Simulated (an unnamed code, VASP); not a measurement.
# Cross-check of Al12P28SO87 (glassy 30Al2O3-70P2O5 (mol %)) between VASP and the unnamed code

One calculation is typed for both programs; each brings its own data sets. How far apart do they land? Of the first pair: The structure shown is the start of the unnamed-code relaxation below; VASP solves that cell, so the two are compared at the walk's first step.

Main program and level: unnamed code; plane waves, with VASP 6.6.1 beside it; PBE.

## 1. The structure

The cell holds 128 atoms: 12 Al, 28 P, 87 O and 1 S. Cell: a = 11.925 Å, b = 11.925 Å, c = 11.925 Å, α = 90.0°, β = 90.0°, γ = 90.0°. It derives from Al3P7O22 (glassy 30Al2O3-70P2O5 (mol %)). As first built, before any earlier steps moved the atoms or strained the cell (in the runner's words): 128 atoms (12 Al, 28 P, 88 O) placed at random at 2.49 g/cm^3, melted at 4000 K for 10 ps at fixed volume with the Morse and Coulomb pair potential with partial charges (Pedone, Malavasi, Menziani, Cormack and Segre, J. Phys. Chem. B 110, 11780 (2006)). Quenched from 4000 K to 300 K at 100 K/ps and fixed volume, held 10 ps at zero pressure. Nearest the centre at fractional (0.615, 0.156, 0.225): S128 at 0.00 Å, P24 at 1.56 Å, Al2 at 1.76 Å, O53 at 2.46 Å, O117 at 2.58 Å, O106 at 2.62 Å, O69 at 2.70 Å, O71 at 2.93 Å.

## 2. The unnamed code: relaxation, PBE

The unnamed code runs on its default PAW (the set named soft_2) files.

The two programs are compared at the cell with which this relaxation starts, whose forces are those of its first step.

The input, input.yaml:

```yaml
crystal:
  lattice:
    - [11.92456, 0.0, 0.0]
    - [0.0, 11.92456, 0.0]
    - [0.0, 0.0, 11.92456]
  atoms:
    - { symbol: Al, position: [0.4087, 0.02997, 0.03613] }
    - { symbol: Al, position: [0.50114, 0.1647, 0.31889], spin: 0.6 }
[... 2 atom lines left out ...]
    - { symbol: Al, position: [0.88004, 0.27598, 0.29763] }
[... 7 atom lines left out ...]
    - { symbol: P, position: [0.35567, 0.93971, 0.38745] }
[... 1 atom line left out ...]
    - { symbol: P, position: [0.53738, 0.33084, 0.51793] }
[... 1 atom line left out ...]
    - { symbol: P, position: [0.94673, 0.17981, 0.07564] }
[... 1 atom line left out ...]
    - { symbol: P, position: [0.76653, 0.50223, 0.38782] }
    - { symbol: P, position: [0.26721, 0.25918, 0.2229] }
[... 1 atom line left out ...]
    - { symbol: P, position: [0.62618, 0.4588, 0.06242] }
[... 1 atom line left out ...]
    - { symbol: P, position: [0.64522, 0.06665, 0.13385], spin: 0.6 }
[... 1 atom line left out ...]
    - { symbol: P, position: [0.32616, 0.25928, 0.97354] }
    - { symbol: P, position: [0.69598, 0.85558, 0.40061] }
[... 3 atom lines left out ...]
    - { symbol: P, position: [0.84814, 0.05389, 0.45925] }
[... 1 atom line left out ...]
    - { symbol: P, position: [0.49902, 0.52408, 0.36842] }
[... 4 atom lines left out ...]
    - { symbol: P, position: [0.76059, 0.1183, 0.92041] }
[... 3 atom lines left out ...]
    - { symbol: O, position: [0.77708, 0.79296, 0.32021] }
[... 2 atom lines left out ...]
    - { symbol: O, position: [0.74204, 0.98088, 0.41981] }
[... 2 atom lines left out ...]
    - { symbol: O, position: [0.43428, 0.93573, 0.91931] }
[... 1 atom line left out ...]
    - { symbol: O, position: [0.46993, 0.05101, 0.57526] }
[... 1 atom line left out ...]
    - { symbol: O, position: [0.87748, 0.11039, 0.98217] }
    - { symbol: O, position: [0.53436, 0.00558, 0.1085] }
[... 1 atom line left out ...]
    - { symbol: O, position: [0.57927, 0.85383, 0.36518] }
[... 1 atom line left out ...]
    - { symbol: O, position: [0.82627, 0.08711, 0.58238] }
[... 2 atom lines left out ...]
    - { symbol: O, position: [0.42015, 0.17475, 0.99206] }
    - { symbol: O, position: [0.74004, 0.01059, 0.85547] }
[... 4 atom lines left out ...]
    - { symbol: O, position: [0.01572, 0.09225, 0.13372] }
[... 2 atom lines left out ...]
    - { symbol: O, position: [0.77217, 0.2099, 0.83061] }
[... 1 atom line left out ...]
    - { symbol: O, position: [0.18821, 0.16257, 0.24097] }
[... 4 atom lines left out ...]
    - { symbol: O, position: [0.11476, 0.87437, 0.50796] }
    - { symbol: O, position: [0.64011, 0.52937, 0.38415] }
    - { symbol: O, position: [0.34613, 0.85857, 0.28108] }
[... 8 atom lines left out ...]
    - { symbol: O, position: [0.8693, 0.83426, 0.93517] }
[... 1 atom line left out ...]
    - { symbol: O, position: [0.87961, 0.41322, 0.91535] }
[... 3 atom lines left out ...]
    - { symbol: O, position: [0.09335, 0.67531, 0.56797] }
[... 4 atom lines left out ...]
    - { symbol: O, position: [0.28575, 0.57897, 0.79147] }
[... 3 atom lines left out ...]
    - { symbol: O, position: [0.55262, 0.58899, 0.06879] }
[... 1 atom line left out ...]
    - { symbol: O, position: [0.37505, 0.85121, 0.49091] }
[... 1 atom line left out ...]
    - { symbol: O, position: [0.9794, 0.73244, 0.35454] }
[... 1 atom line left out ...]
    - { symbol: O, position: [0.01899, 0.31619, 0.31914] }
[... 4 atom lines left out ...]
    - { symbol: O, position: [0.221, 0.37005, 0.27531] }
[... 2 atom lines left out ...]
    - { symbol: O, position: [0.88241, 0.7175, 0.15792] }
    - { symbol: O, position: [0.54401, 0.3678, 0.05535] }
[... 1 atom line left out ...]
    - { symbol: O, position: [0.47297, 0.74812, 0.81858] }
[... 2 atom lines left out ...]
    - { symbol: O, position: [0.22521, 0.80596, 0.90014] }
[... 5 atom lines left out ...]
    - { symbol: O, position: [0.94707, 0.97018, 0.4393] }
magnetization:
  spin_polarized: true
kpoints:
  mp_grid: { grid: [1, 1, 1] }
hamiltonian:
  xc: pbe
scf:
  occupations: { method: fermi_dirac, width: 0.025 }
  lower_state_search: "off"
output:
  forces: true
  eigenvalues: true
relax:
  f_tol: 0.05
  max_steps: 90
```

Started as:

```bash
dft run input.yaml --threads 4 --pin off --max-ram 8192MiB --backend cpu --events-out ev --progress --plain --runs-dir out
```

Numbers of over 12 decimals in the logs are rounded to 6 here.

What it wrote:

```text
Engine: dft, aarch64-unknown-linux-gnu
Pseudopotentials: kind: paw
Pseudopotential: Al, paw, valence charge 3, recommended cutoff 420 eV (normal), Al.paw
Pseudopotential: P, paw, valence charge 5, recommended cutoff 420 eV (normal), P.paw
Pseudopotential: O, paw, valence charge 6, recommended cutoff 420 eV (normal), O.paw
Pseudopotential: S, paw, valence charge 6, recommended cutoff 420 eV (normal), S.paw
Functional definition: PBE
  parameter kappa = 0.804
  parameter beta = 0.066725
  exchange = pbe_x(kappa = kappa, mu = beta*pi^2/3)
  correlation = pbe_c(beta = beta)
Crystal: 128 atoms, lattice volume = 1695.614 Å³
Basis set: ecut = 420 eV, 33131 PW (Γ), exchange–correlation on 160×160×160 points (8 copies of the dense FFT grid, shifted against one another)
Bands: 481, of which v1, the nominal top of the filled ones, is band 352 counted from 1 (351 counted from 0)
Symmetry: 1 space group operations
Space group: P1 (ITA 1), of the structure as read, at distance tolerance 1.2e-4 Å
Magnetic group: BNS 1.1 (UNI 1), of the structure as read, at distance tolerance 1.2e-4 Å
k-points: 1
Non-local potential: Al, projectors of the file, l = 0: 2, l = 1: 2, l = 2: 1
Non-local potential: P, projectors of the file, l = 0: 2, l = 1: 2, l = 2: 2
Non-local potential: O, projectors of the file, l = 0: 2, l = 1: 2, l = 2: 1
Non-local potential: S, projectors of the file, l = 0: 2, l = 1: 2, l = 2: 2
PAW form: soft (Blöchl's): semilocal exchange-correlation on the pseudo side does not see the compensation charge
PAW one-centre angular grid: Al, 110 points (default); XC on 64 Gauss nodes
PAW one-centre angular grid: P, 110 points (default); XC on 64 Gauss nodes
PAW one-centre angular grid: O, 110 points (default); XC on 64 Gauss nodes
PAW one-centre angular grid: S, 110 points (default); XC on 64 Gauss nodes
Initial density: superposition of atomic densities (chi_scale 0.1, normalization cell, long waves kept (reshape's long-wave potential 0.45 eV rms))
Starting moments: Σ|m| = 1.8 μB on 3 of 128 sites
Initial wavefunctions: pseudopotential atomic-orbital guess
Functional: x = pbe(κ = 0.804, μ = 0.219515), c = pbe(β = 0.066725)
SCF iter   1: F=—  HF=-78009.506225 eV  |F-HF|=—  |Δ(HF+E_count)|=         —  Δρ=6.31e-2 (↑6.25e-2 ↓6.31e-2)  dr2=2.53e2  dr2_m=1.91e-1  M=0.000 μB ∫|m|=0.230 μB  β_m=0.30  ethr=3.10e-3  ⟨swp⟩=10.0  Hψ=5262  notcnv=0  defer=97
preconditioner: auto → Resta (q_TF=auto, 2.356 Å⁻¹)  ε∞=2.9  [insulator: Δε(μ)=4.290 eV  Ē_g=17.333 eV  σ=0.025 eV  W_gap=1.00  n_scr=388 (ndim 8)  ℏωp=23.9 eV  f_vac=0.090  D(μ)=0.00/eV (n_scr^D=0)  ε∞_Penn≈2.9]
spin=Collinear: Resta preconditioning applied to the charge; magnetization (m = ρ↑ − ρ↓) channel mixes plain (no charge-response kernel on spin).
SCF iter   2: F=—  HF=-77949.376882 eV  |F-HF|=—  |Δ(HF+E_count)|=    6.01e1  Δρ=2.97e-2 (↑2.91e-2 ↓2.97e-2)  dr2=5.63e1  dr2_m=9.32e-2  M=0.000 μB ∫|m|=0.197 μB  β_m=0.30  ethr=3.10e-3  ⟨swp⟩=3.0  Hψ=1941  notcnv=0  defer=248
SCF iter   3: F=—  HF=-77936.323685 eV  |F-HF|=—  |Δ(HF+E_count)|=    1.31e1  Δρ=1.59e-2 (↑1.55e-2 ↓1.59e-2)  dr2=8.61e0  dr2_m=4.65e-2  M=0.000 μB ∫|m|=0.157 μB  β_m=0.30  ethr=3.10e-3  ⟨swp⟩=5.0  Hψ=2558  notcnv=0  defer=248
SCF iter   4: F=—  HF=-77935.063574 eV  |F-HF|=—  |Δ(HF+E_count)|=    1.26e0  Δρ=3.28e-3 (↑3.28e-3 ↓3.01e-3)  dr2=5.27e-1  dr2_m=2.33e-2  M=0.000 μB ∫|m|=0.117 μB  β_m=0.30  ethr=1.22e-3  ⟨swp⟩=5.0  Hψ=2384  notcnv=0  defer=248
SCF iter   5: F=—  HF=-77935.096374 eV  |F-HF|=—  |Δ(HF+E_count)|=   3.28e-2  Δρ=2.00e-3 (↑2.00e-3 ↓1.69e-3)  dr2=1.72e-1  dr2_m=1.20e-2  M=0.000 μB ∫|m|=0.157 μB  β_m=0.30  ethr=7.49e-5  ⟨swp⟩=3.0  Hψ=1086  notcnv=0  defer=248
SCF iter   6: F=—  HF=-77935.139134 eV  |F-HF|=—  |Δ(HF+E_count)|=   4.28e-2  Δρ=1.15e-3 (↑1.15e-3 ↓1.03e-3)  dr2=4.46e-2  dr2_m=6.29e-3  M=0.000 μB ∫|m|=0.075 μB  β_m=0.30  ethr=2.45e-5  ⟨swp⟩=3.0  Hψ=1259  notcnv=0  defer=248
SCF iter   7: F=—  HF=-77935.162767 eV  |F-HF|=—  |Δ(HF+E_count)|=   2.36e-2  Δρ=5.97e-4 (↑5.66e-4 ↓5.97e-4)  dr2=6.50e-3  dr2_m=3.30e-3  M=0.000 μB ∫|m|=0.054 μB  β_m=0.30  ethr=6.34e-6  ⟨swp⟩=2.0  Hψ=1655  notcnv=0  defer=248
Mixer restart at iter 7: flushing history
spin-set hold released at iteration 7 (site moments contracting): the magnetisation degrees of freedom join the quasi-Newton model from the next iteration; the mixer history was flushed
SCF iter   8: F=—  HF=-77935.166223 eV  |F-HF|=—  |Δ(HF+E_count)|=   3.46e-3  Δρ=4.21e-4 (↑4.08e-4 ↓4.21e-4)  dr2=3.41e-3  dr2_m=1.76e-3  M=0.000 μB ∫|m|=0.042 μB  β_m=0.63  ethr=9.23e-7  ⟨swp⟩=2.0  Hψ=1047  notcnv=0  defer=248
SCF iter   9: F=—  HF=-77935.171470 eV  |F-HF|=—  |Δ(HF+E_count)|=   5.25e-3  Δρ=1.87e-4 (↑1.87e-4 ↓1.82e-4)  dr2=1.75e-3  dr2_m=7.75e-5  M=0.000 μB ∫|m|=0.012 μB  β_m=0.56  ethr=4.85e-7  ⟨swp⟩=2.5  Hψ=1368  notcnv=0  defer=248
[...]
- { symbol: P, position: [0.625760, 0.458047, 0.060710] }
    - { symbol: P, position: [0.489475, 0.147162, 0.656310] }
    - { symbol: P, position: [0.654277, 0.063273, 0.121054] }
    - { symbol: P, position: [0.983134, 0.338332, 0.656097] }
    - { symbol: P, position: [0.323758, 0.260475, 0.975911] }
    - { symbol: P, position: [0.695990, 0.854225, 0.399582] }
    - { symbol: P, position: [0.797942, 0.503839, 0.887692] }
    - { symbol: P, position: [0.091616, 0.974936, 0.422701] }
    - { symbol: P, position: [0.651440, 0.760362, 0.631848] }
    - { symbol: P, position: [0.849228, 0.052121, 0.456017] }
    - { symbol: P, position: [0.440192, 0.641620, 0.071458] }
    - { symbol: P, position: [0.497819, 0.525127, 0.371794] }
    - { symbol: P, position: [0.085705, 0.424356, 0.294223] }
    - { symbol: P, position: [0.159659, 0.192897, 0.543959] }
    - { symbol: P, position: [0.337539, 0.551312, 0.679916] }
    - { symbol: P, position: [0.291192, 0.737485, 0.236205] }
    - { symbol: P, position: [0.768204, 0.115094, 0.906549] }
    - { symbol: P, position: [0.399917, 0.799754, 0.610637] }
    - { symbol: P, position: [0.052331, 0.789995, 0.597277] }
    - { symbol: O, position: [0.528952, 0.819835, 0.619739] }
    - { symbol: O, position: [0.776776, 0.790510, 0.319917] }
    - { symbol: O, position: [0.675229, 0.479661, 0.930031] }
    - { symbol: O, position: [0.244752, 0.993029, 0.420431] }
    - { symbol: O, position: [0.743298, 0.979452, 0.415214] }
    - { symbol: O, position: [0.936381, 0.815603, 0.626551] }
    - { symbol: O, position: [0.192611, 0.149933, 0.660134] }
    - { symbol: O, position: [0.433544, 0.939273, 0.925174] }
    - { symbol: O, position: [0.455131, 0.766562, 0.033556] }
    - { symbol: O, position: [0.459861, 0.061301, 0.571739] }
    - { symbol: O, position: [0.245779, 0.244455, 0.473737] }
    - { symbol: O, position: [0.882042, 0.112068, 0.972991] }
    - { symbol: O, position: [0.535201, 0.013910, 0.115176] }
    - { symbol: O, position: [0.025540, 0.305294, 0.771932] }
    - { symbol: O, position: [0.579139, 0.852613, 0.364767] }
    - { symbol: O, position: [0.454634, 0.277467, 0.619507] }
    - { symbol: O, position: [0.823417, 0.087289, 0.577594] }
    - { symbol: O, position: [0.091793, 0.959051, 0.296096] }
    - { symbol: O, position: [0.333543, 0.871750, 0.703140] }
    - { symbol: O, position: [0.418770, 0.177551, 0.995877] }
    - { symbol: O, position: [0.757479, 0.00821023, 0.837731] }
    - { symbol: O, position: [0.351465, 0.371122, 0.918209] }
    - { symbol: O, position: [0.346506, 0.580560, 0.012928] }
    - { symbol: O, position: [0.416926, 0.137442, 0.764055] }
[...]
- { symbol: S, position: [0.643583, 0.194164, 0.230601] }
[...]
- { symbol: O, position: [0.130216, 0.463972, 0.926713] }
    - { symbol: O, position: [0.227274, 0.804292, 0.900777] }
    - { symbol: O, position: [0.473279, 0.467068, 0.265873] }
    - { symbol: O, position: [0.104851, 0.916914, 0.051493] }
    - { symbol: O, position: [0.055767, 0.495929, 0.198078] }
    - { symbol: O, position: [0.129155, 0.817109, 0.715849] }
    - { symbol: O, position: [0.242003, 0.769497, 0.112796] }
    - { symbol: O, position: [0.947340, 0.966409, 0.441836] }
```

The job ended after 10 min (4 threads of Arm Neoverse V2, shared host; peak memory 4.1 GiB).

Reading the cycles: dr2 is the Hartree energy of the density residual (eV), the measure of convergence; HF is the Harris–Foulkes estimate of the energy, which meets the free energy F at convergence.

## 3. VASP: single point, PBE, start cell, pair 1

The same cell, functional, mesh and smearing now go to VASP, with its own data sets.

Lines of VASP's logs that name or quote its potential files are left out.

The input, INCAR:

```
SYSTEM = Al12P28SO87
PREC = Accurate
ENCUT = 520
EDIFF = 1E-06
NELM = 200
ISMEAR = -1
SIGMA = 0.025
LREAL = Auto
ALGO = Normal
GGA = PE
NBANDS = 448
ISPIN = 2
MAGMOM = 0 -0 0 0 -0 -0 -0 0 0 -0 -0 -0 0 0 0 0 0 -0 -0 0 -0 0 0 0 0 -0 0 0 0 -0 0 0 -0 -0 -0 0 -0 0 0 0 0 -0 -0 -0 -0 -0 -0 0 0 0 -0 -0 -0 0 -0 0 -0 0 -0 0 0 0 -0 0 0 -0 -0 -0 -0 0 -0 0 0 0 -0 0 0 -0 0 -0 -0 0 -0 -0 0 0 0 -0 0 0 -0 -0 -0 -0 -0 0 0 -0 -0 0 -0 0 0 -0 0 -0 0 0 0 -0 -0 0 0 0 -0 -0 -0 -0 0 0 -0 0 -0 -0 -0 0 0 0
LORBIT = 11
LWAVE = .FALSE.
LCHARG = .FALSE.
ISIF = 2
LASPH = .TRUE.
GGA_COMPAT = .FALSE.
NCORE = 4
```

The input, POSCAR:

```
Al12P28SO87
1.0
   11.9245600000      0.0000000000      0.0000000000
    0.0000000000     11.9245600000      0.0000000000
    0.0000000000      0.0000000000     11.9245600000
Al P O S
12 28 87 1
Direct
    0.4087027110      0.0299717558      0.0361271192
    0.5011421805      0.1647020938      0.3188880764
[... 2 atom lines left out ...]
    0.8800408569      0.2759766398      0.2976294304
[... 7 atom lines left out ...]
    0.3556693077      0.9397076286      0.3874524511
[... 1 atom line left out ...]
    0.5373783184      0.3308382028      0.5179310599
[... 1 atom line left out ...]
    0.9467267555      0.1798137625      0.0756422040
[... 1 atom line left out ...]
    0.7665272345      0.5022323675      0.3878214374
    0.2672132137      0.2591793743      0.2229013062
[... 1 atom line left out ...]
    0.6261782405      0.4588009956      0.0624173974
[... 1 atom line left out ...]
    0.6452229684      0.0666523545      0.1338498024
[... 1 atom line left out ...]
    0.3261587849      0.2592800070      0.9735369691
    0.6959837512      0.8555787383      0.4006101693
[... 3 atom lines left out ...]
    0.8481403087      0.0538887808      0.4592538425
[... 1 atom line left out ...]
    0.4990205089      0.5240780373      0.3684161093
[... 4 atom lines left out ...]
    0.7605899086      0.1183020589      0.9204113192
[... 3 atom lines left out ...]
    0.7770768900      0.7929600757      0.3202130729
[... 2 atom lines left out ...]
    0.7420399579      0.9808831521      0.4198058461
[... 2 atom lines left out ...]
    0.4342801747      0.9357326392      0.9193127461
[... 1 atom line left out ...]
    0.4699292888      0.0510123644      0.5752581227
[... 1 atom line left out ...]
    0.8774831105      0.1103940103      0.9821662183
    0.5343593390      0.0055767257      0.1084987622
[... 1 atom line left out ...]
    0.5792666564      0.8538260531      0.3651790926
[... 1 atom line left out ...]
    0.8262694808      0.0871059393      0.5823778823
[... 2 atom lines left out ...]
    0.4201496743      0.1747485861      0.9920617616
    0.7400440771      0.0105915858      0.8554697196
[... 4 atom lines left out ...]
    0.0157238506      0.0922465902      0.1337240116
[... 2 atom lines left out ...]
    0.5695136760      0.2427678673      0.4289466446
[... 1 atom line left out ...]
    0.3869325157      0.2385999987      0.2618964557
[... 4 atom lines left out ...]
    0.6401074757      0.5293696371      0.3841483459
    0.3461259787      0.8585725595      0.2810837465
    0.7210412795      0.4760511080      0.1398122866
[... 8 atom lines left out ...]
    0.2698296625      0.2911805551      0.0912402638
[... 1 atom line left out ...]
    0.7928510570      0.3830497729      0.3514091925
[... 3 atom lines left out ...]
    0.8533815923      0.1558715793      0.3836871130
[... 4 atom lines left out ...]
    0.4416095856      0.0270030928      0.3569523739
[... 3 atom lines left out ...]
    0.6408370623      0.3783284247      0.5807593739
[... 1 atom line left out ...]
    0.2857883226      0.0166630886      0.1075175939
[... 1 atom line left out ...]
    0.6698611940      0.1432673407      0.0122771826
[... 1 atom line left out ...]
    0.8628410608      0.2368305413      0.1553264858
[... 4 atom lines left out ...]
    0.4676398961      0.4258773489      0.4655517688
[... 2 atom lines left out ...]
    0.5440116868      0.3678039274      0.0553479541
    0.7451511838      0.9973030451      0.1552258532
[... 1 atom line left out ...]
    0.6224799909      0.8340601247      0.9456701128
[... 2 atom lines left out ...]
    0.4742564925      0.4722186814      0.2593806396
[... 5 atom lines left out ...]
    0.6147480494      0.1556787001      0.2246539914
```

The input, KPOINTS:

```
Automatic mesh
0
Gamma
1 1 1
0 0 0
```

PAW data sets: Al, P, O and S (PBE family, release 64).

Started as:

```bash
mpirun -np 16 vasp_gam
```

What it wrote:

```text
[banner, memory and clock lines left out]
running   16 mpi-ranks, on    1 nodes
[...]
LDA part: xc-table for (Slater+PW92), standard interpolation
 POSCAR, INCAR and KPOINTS ok, starting setup
[...]
entering main loop
       N       E                     dE             d eps       ncg     rms          rms(c)
DAV:   1     0.661663189963E+04    0.66166E+04   -0.42494E+05  1840   0.155E+03
DAV:   2    -0.478276419030E+03   -0.70949E+04   -0.68687E+04  2192   0.380E+02
DAV:   3    -0.102894227072E+04   -0.55067E+03   -0.54649E+03  2136   0.113E+02
DAV:   4    -0.104064141788E+04   -0.11699E+02   -0.11635E+02  2208   0.175E+01
[...]
DAV:  18    -0.906557602139E+03    0.31395E-04   -0.87358E-05  2256   0.364E-02    0.117E-02
DAV:  19    -0.906557606520E+03   -0.43814E-05   -0.68390E-05  2144   0.159E-02    0.115E-02
DAV:  20    -0.906557606716E+03   -0.19547E-06   -0.40709E-06  1704   0.362E-03
   1 F= -.90655761E+03 E0= -.90655761E+03  d E =-.427814E-10  mag=     0.0000
```

From OUTCAR (step 3):

```text
  Total       10.2089382     26.6454901     11.8192245    -15.6736426     18.1517929     -7.3613676
  in kB        9.6463734     25.1771870     11.1679246    -14.8099445     17.1515361     -6.9557185
  external PRESSURE =      15.3304950 kB  Pullay stress =       0.0000000 kB

 magnetization (x)
# of ion       s       p       d       tot
------------------------------------------
    1       -0.000   0.000   0.000  -0.000
    2        0.000   0.000   0.000   0.000
    3       -0.000  -0.000   0.000  -0.000
    4        0.000   0.000   0.000   0.000
    5       -0.000  -0.000   0.000  -0.000
    6        0.000  -0.000   0.000  -0.000
    7       -0.000  -0.000   0.000  -0.000
    8        0.000  -0.000   0.000  -0.000
    9       -0.000   0.000   0.000  -0.000
   10        0.000  -0.000   0.000  -0.000
   11        0.000   0.000   0.000   0.000
   12        0.000   0.000   0.000   0.000
   13       -0.000  -0.000   0.000  -0.000
[...]
--------------------------------------------------
tot         -0.000  -0.000   0.000  -0.000

[... 3 further parts left out ...]
[key lines of the parts left out:]
E-fermi :   2.4780
```

The run ends at a pressure of 1.53 GPa, with forces up to 27 eV/Å.

## 4. Comparison

Known differences besides the potentials themselves: the cutoff is 420 eV in the unnamed code and 520 eV in VASP (PREC = Accurate, projectors in real space). Total energies have different zeros and are not compared.

Forces on 8 of the 128 atoms, those with the largest forces and the largest differences (eV/Å; atoms numbered as in POSCAR):

```
atom          unnamed x, y, z             VASP x, y, z
 Al2    -11.011, 0.503, 8.914    -10.922, 0.472, 8.845
 P24  5.972, -19.367, -19.226  5.740, -18.817, -18.666
 O53   -0.577, -1.056, -0.931   -0.519, -1.003, -0.945
 O66     -0.030, 0.027, 0.013    -0.072, 0.126, -0.052
 O71     -0.386, 0.167, 0.030     -0.497, 0.171, 0.000
O106    0.397, -0.078, -0.942    0.438, -0.141, -0.920
O117    0.607, -0.619, -0.375    0.603, -0.614, -0.391
S128    5.098, 20.439, 11.891    5.209, 19.890, 11.374
```

The forces differ by 71 meV/Å r.m.s., which is 3.6 % of the r.m.s. force of 1.971 eV/Å (both taken over all components). Moments aren't recorded for both runs of this pair, so they may hold unlike magnetic states.

## 5. The unnamed code: relaxation, PBE

This run makes the geometry at which the two programs are then compared.

The structure compared here is the end of the unnamed-code relaxation.

This is the run of step 2 again, met here at its other cell.

(Continued in part 2 of 2.)

[Lines on the potential files, build, host, timing and source positions are cut from VASP's logs without a mark.]

[Logs are printed without paths, hosts, clocks, repeated set-up lines and the standing remarks that a program may print on its own settings, such as how far it seeks lower states.]

[Hosts, paths, dates, database ids (printed as entryN), source tags and the programs' standing remarks are cut or masked in the printed files.]

[VASP runs that did not converge can be left out without a line of their own.]
